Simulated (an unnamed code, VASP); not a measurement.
# HfS2: VASP beside the unnamed code

Aim: how closely do two programs agree when they are given the same cell, functional and k mesh? The cell is taken from a series of runs on this material, whose earlier steps may have relaxed, scaled, displaced or heated it; both programs get it as it stands.

Main program and level: unnamed code; plane waves, with VASP 6.6.1 beside it; LDA.

### 1. Starting point

It takes space group P-3m1 (No. 164, trigonal). The conventional cell has a = 3.557 Å, b = 3.557 Å, c = 5.685 Å, α = 90.00°, β = 90.00°, γ = 120.00°. Nearest to Hf lie 6 S at 2.51 Å. S has 3 Hf at 2.51 Å nearest. Farther neighbours and most contacts between anions are not listed.

Structure file:

```xyz
3
Lattice="3.5569 0.0000 0.0000 -1.7785 3.0804 0.0000 0.0000 0.0000 5.6853" Properties=species:S:1:pos:R:3 pbc="T T T"
Hf    0.0000    0.0000    0.0000
S     1.7785    1.0268    4.2395
S     0.0000    2.0536    1.4458
```

### 2. VASP: relaxation of cell and atoms, LDA

The relaxed volume is the usual yardstick between codes: in a stiff, nearly cubic crystal its relative difference is about their pressure difference at one cell divided by the bulk modulus.

Lines of VASP's logs that name or quote its potential files are left out.

The input, INCAR:

```
SYSTEM = HfS2
PREC = Accurate
ENCUT = 500
EDIFF = 1E-07
NELM = 120
ISMEAR = 0
SIGMA = 0.02
LREAL = .FALSE.
ALGO = Normal
GGA = CA
NBANDS = 17
LASPH = .TRUE.
LORBIT = 11
LWAVE = .FALSE.
LCHARG = .FALSE.
ISIF = 3
IBRION = 2
NSW = 80
EDIFFG = -0.005
GGA_COMPAT = .FALSE.
NELMIN = 4
EFERMI = MIDGAP
```

The input, POSCAR:

```
HfS2
1.0
    3.5569220000      0.0000000000      0.0000000000
   -1.7784610000      3.0803840000      0.0000000000
    0.0000000000      0.0000000000      5.6852680000
Hf S
1 2
Direct
    0.0000000000      0.0000000000      0.0000000000
    0.6666667208      0.3333334415      0.7456948380
    0.3333334415      0.6666668831      0.2543051620
```

The input, KPOINTS:

```
Automatic mesh
0
Gamma
9 9 6
0 0 0
```

Potentials, in the order of the species: Hf_pv and S (LDA family, release 64).

Command:

```bash
$ mpirun -np 1 vasp_std
```

Numbers of over 12 decimals in the logs are rounded to 6 here.

The log of the run:

```text
[banner, memory and clock lines left out]
running    1 mpi-ranks, on    1 nodes
 distrk:  each k-point on    1 cores,    1 groups
 distr:  one band on    1 cores,    1 groups

 POSCAR found type information on POSCAR HfS
 POSCAR found :  2 types and       3 ions
 LDA part: xc-table for (Slater(with rela. corr.)+CA(PZ))
 , standard interpolation
 POSCAR, INCAR and KPOINTS ok, starting setup
 FFT: planning ... GRIDC
 FFT: planning ... GRID_SOFT
 FFT: planning ... GRID
 WAVECAR not read
 entering main loop
       N       E                     dE             d eps       ncg     rms          rms(c)
DAV:   1     0.888728872551E+02    0.88873E+02   -0.10863E+04  2108   0.113E+03
DAV:   2    -0.216091788703E+02   -0.11048E+03   -0.10782E+03  2829   0.243E+02
DAV:   3    -0.264993579832E+02   -0.48902E+01   -0.48769E+01  2834   0.449E+01
DAV:   4    -0.265540837745E+02   -0.54726E-01   -0.54705E-01  2887   0.548E+00
DAV:   5    -0.265551547407E+02   -0.10710E-02   -0.10707E-02  2968   0.712E-01    0.547E+01
DAV:   6    -0.250109639144E+02    0.15442E+01   -0.43940E+00  2479   0.101E+01    0.394E+01
DAV:   7    -0.249330058769E+02    0.77958E-01   -0.15084E+00  2758   0.710E+00    0.313E+00
DAV:   8    -0.248813784160E+02    0.51627E-01   -0.21252E-01  2524   0.276E+00    0.189E+00
DAV:   9    -0.248774173541E+02    0.39611E-02   -0.33800E-02  2793   0.106E+00    0.598E-01
DAV:  10    -0.248775750951E+02   -0.15774E-03   -0.29810E-03  2522   0.305E-01    0.262E-01
DAV:  11    -0.248776135545E+02   -0.38459E-04   -0.22832E-04  2904   0.966E-02    0.361E-01
DAV:  12    -0.248775716986E+02    0.41856E-04   -0.14295E-04  2516   0.684E-02    0.297E-02
DAV:  13    -0.248775725098E+02   -0.81121E-06   -0.10414E-05  2762   0.200E-02    0.422E-03
DAV:  14    -0.248775725163E+02   -0.65079E-08   -0.19428E-07  2334   0.314E-03
   1 F= -.24877573E+02 E0= -.24877573E+02  d E =-.248776E+02
 curvature:   0.00 expect dE= 0.000E+00 dE for cont linesearch  0.000E+00
 trial: gam= 0.00000 g(F)=  0.124E-03 g(S)=  0.724E-03 ort = 0.000E+00 (trialstep = 0.100E+01)
 search vector abs. value=  0.847E-03
 bond charge predicted
       N       E                     dE             d eps       ncg     rms          rms(c)
DAV:   1    -0.248799713114E+02   -0.23988E-02   -0.71349E-02  2553   0.184E+00    0.817E-01
DAV:   2    -0.248780299338E+02    0.19414E-02   -0.44788E-03  2373   0.419E-01    0.282E-01
DAV:   3    -0.248773923942E+02    0.63754E-03   -0.12677E-03  2567   0.227E-01    0.182E-01
DAV:   4    -0.248773609855E+02    0.31409E-04   -0.88788E-05  3055   0.651E-02    0.171E-01
DAV:   5    -0.248773560874E+02    0.48981E-05   -0.61179E-06  2657   0.142E-02    0.442E-02
DAV:   6    -0.248773537411E+02    0.23463E-05   -0.48679E-06  2731   0.144E-02    0.162E-02
DAV:   7    -0.248773537409E+02    0.22737E-09   -0.27591E-07  2567   0.362E-03
   2 F= -.24877354E+02 E0= -.24877354E+02  d E =0.218775E-03
 trial-energy change:    0.000219  1 .order    0.000210   -0.000847    0.001267
 step:   0.3947(harm=  0.4008)  dis= 0.00068  next Energy=   -24.877739 (dE=-0.167E-03)
 bond charge predicted
       N       E                     dE             d eps       ncg     rms          rms(c)
DAV:   1    -0.248786986455E+02   -0.13449E-02   -0.26156E-02  2544   0.111E+00    0.495E-01
DAV:   2    -0.248779884582E+02    0.71019E-03   -0.16484E-03  2377   0.254E-01    0.170E-01
DAV:   3    -0.248777544645E+02    0.23399E-03   -0.46148E-04  2557   0.137E-01    0.110E-01
DAV:   4    -0.248777426225E+02    0.11842E-04   -0.33512E-05  3056   0.399E-02    0.102E-01
DAV:   5    -0.248777409099E+02    0.17125E-05   -0.21300E-06  2640   0.842E-03    0.296E-02
DAV:   6    -0.248777400448E+02    0.86515E-06   -0.17251E-06  2699   0.849E-03    0.940E-03
DAV:   7    -0.248777400445E+02    0.31241E-09   -0.90896E-08  1514   0.216E-03
   3 F= -.24877740E+02 E0= -.24877740E+02  d E =-.167528E-03
 curvature:  -0.20 expect dE=-0.608E-06 dE for cont linesearch -0.606E-09
 trial: gam= 0.00169 g(F)=  0.101E-05 g(S)=  0.203E-05 ort = 0.160E-05 (trialstep = 0.879E+00)
 search vector abs. value=  0.304E-05
 reached required accuracy - stopping structural energy minimisation
```

Parts of OUTCAR (step 2):

```text
ion  position               nearest neighbor table
   1  0.000  0.000  0.000-   2 2.51   3 2.51   3 2.51   2 2.51   2 2.51   3 2.51
   2  0.667  0.333  0.746-   1 2.51   1 2.51   1 2.51
   3  0.333  0.667  0.254-   1 2.51   1 2.51   1 2.51

  LATTYP: Found a hexagonal cell.
 ALAT       =     3.5569220000
 C/A-ratio  =     1.5983673524

 Subroutine GETGRP returns: Found 12 space group operations
 (whereof 12 operations were pure point group operations)

The static configuration has the point symmetry D_3d.

 Found     62 irreducible k-points:

   k-points           NKPTS =     62   k-points in BZ     NKDIM =     62   number of bands    NBANDS=     17

   dimension x,y,z NGX =    28 NGY =   28 NGZ =   42
   dimension x,y,z NGXF=    56 NGYF=   56 NGZF=   84

   ENCUT  =  500.0 eV  36.75 Ry    6.06 a.u.   6.49  6.49 10.37*2*pi/ulx,y,z

   NELECT =      22.0000    total number of electrons

 k-points in reciprocal lattice and weights: Automatic mesh
   0.00000000  0.00000000  0.00000000       0.002
   0.11111111  0.00000000  0.00000000       0.012
   0.22222222  0.00000000  0.00000000       0.012
   0.33333333  0.00000000  0.00000000       0.012
   0.44444444  0.00000000  0.00000000       0.012
   0.11111111  0.11111111  0.00000000       0.012
   0.22222222  0.11111111  0.00000000       0.025
   0.33333333  0.11111111  0.00000000       0.025
   0.44444444  0.11111111  0.00000000       0.012
[...]
0.33333333  0.22222222  0.50000000       0.025
   0.33333333  0.33333333  0.50000000       0.004

 average (electrostatic) potential at core
       1 -38.6152       2 -87.1430       3 -87.1430

 E-fermi :   4.3725

 k-point     1 :       0.0000    0.0000    0.0000
  band No.  band energies     occupation
    ...
      7       1.0059      2.00000
      8       1.0060      2.00000
      9       3.8886      2.00000
     10       3.8886      2.00000
     11       4.0480      2.00000
     12       5.7435      0.00000
     13       5.7435      0.00000
     14       6.2794      0.00000
     15       9.2299      0.00000
     16       9.2299      0.00000
    ...

 k-point     2 :       0.1111    0.0000    0.0000
  band No.  band energies     occupation
    ...
      7       0.8344      2.00000
      8       1.0886      2.00000
      9       2.9335      2.00000
     10       3.4966      2.00000
     11       4.0080      2.00000
     12       5.7354      0.00000
     13       6.1915      0.00000
     14       6.5201      0.00000
     15       8.8524      0.00000
     16       9.2381      0.00000
    ...

 k-point     3 :       0.2222    0.0000    0.0000
  band No.  band energies     occupation
    ...
      7       0.5596      2.00000
      8       1.2639      2.00000
      9       1.3730      2.00000
     10       2.9182      2.00000
     11       3.5392      2.00000
     12       5.3968      0.00000
     13       6.8869      0.00000
     14       7.0715      0.00000
     15       9.3113      0.00000
     16       9.4972      0.00000
    ...

  Total        0.0026191      0.0026191     -0.0105966      0.0000000      0.0000000     -0.0000000
  in kB        0.0675208      0.0675208     -0.2731856      0.0000000      0.0000000     -0.0000000
  external PRESSURE =      -0.0460480 kB  Pullay stress =       0.0000000 kB

  energy-cutoff  :      500.00
  volume of cell :       62.15
      direct lattice vectors                 reciprocal lattice vectors
     3.554281105  0.000000000  0.000000000     0.281350847  0.162438030 -0.000000000
    -1.777140552  3.078096919 -0.000000000     0.000000000  0.324876060  0.000000000
     0.000000000  0.000000000  5.680476239    -0.000000000  0.000000000  0.176041578

 POSITION                                       TOTAL-FORCE (eV/Angst)
 -----------------------------------------------------------------------------------
     -0.00000      0.00000     -0.00000        -0.000000     -0.000000      0.000000
      1.77714      1.02603      4.23658        -0.000000     -0.000000     -0.003232
     -0.00000      2.05207      1.44389         0.000000      0.000000      0.003232
 -----------------------------------------------------------------------------------
    total drift:                               -0.000000     -0.000519      0.000000

  FREE ENERGIE OF THE ION-ELECTRON SYSTEM (eV)
  ---------------------------------------------------
  free  energy   TOTEN  =       -24.8777400445 eV

  energy  without entropy=      -24.8777400445  energy(sigma->0) =      -24.87774004

 reached required accuracy - stopping structural energy minimisation

 total charge
# of ion       s       p       d       tot
------------------------------------------
    1        0.322   6.576   1.550   8.448
    2        1.343   2.423   0.000   3.765
    3        1.343   2.423   0.000   3.765
--------------------------------------------------
tot          3.007  11.421   1.550  15.978

[... 3 further parts left out ...]
```

CONTCAR:

```
HfS2
   1.00000000000000
     3.5542811047494958    0.0000000000000000    0.0000000000000000
    -1.7771405523747479    3.0780969194313732   -0.0000000000000000
     0.0000000000000000    0.0000000000000000    5.6804762388485353
  Hf              S
     1     2
Direct
     0.0000000000000000    0.0000000000000000    0.0000000000000000
     0.6666667208000021    0.3333334415000024    0.7458144551290805
     0.3333334415000024    0.6666668830999996    0.2541855448709195
```

(Part 1 of 2 ends here.)

[Lines on the potential files, build, host, timing and source positions are cut from VASP's logs without a mark.]

[Logs are printed without paths, hosts, clocks, repeated set-up lines and the standing remarks that a program may print on its own settings, such as how far it seeks lower states.]

[Hosts, paths, dates, database ids (printed as entryN), source tags and the programs' standing remarks are cut or masked in the printed files.]

[VASP runs that did not converge can be left out without a line of their own.]
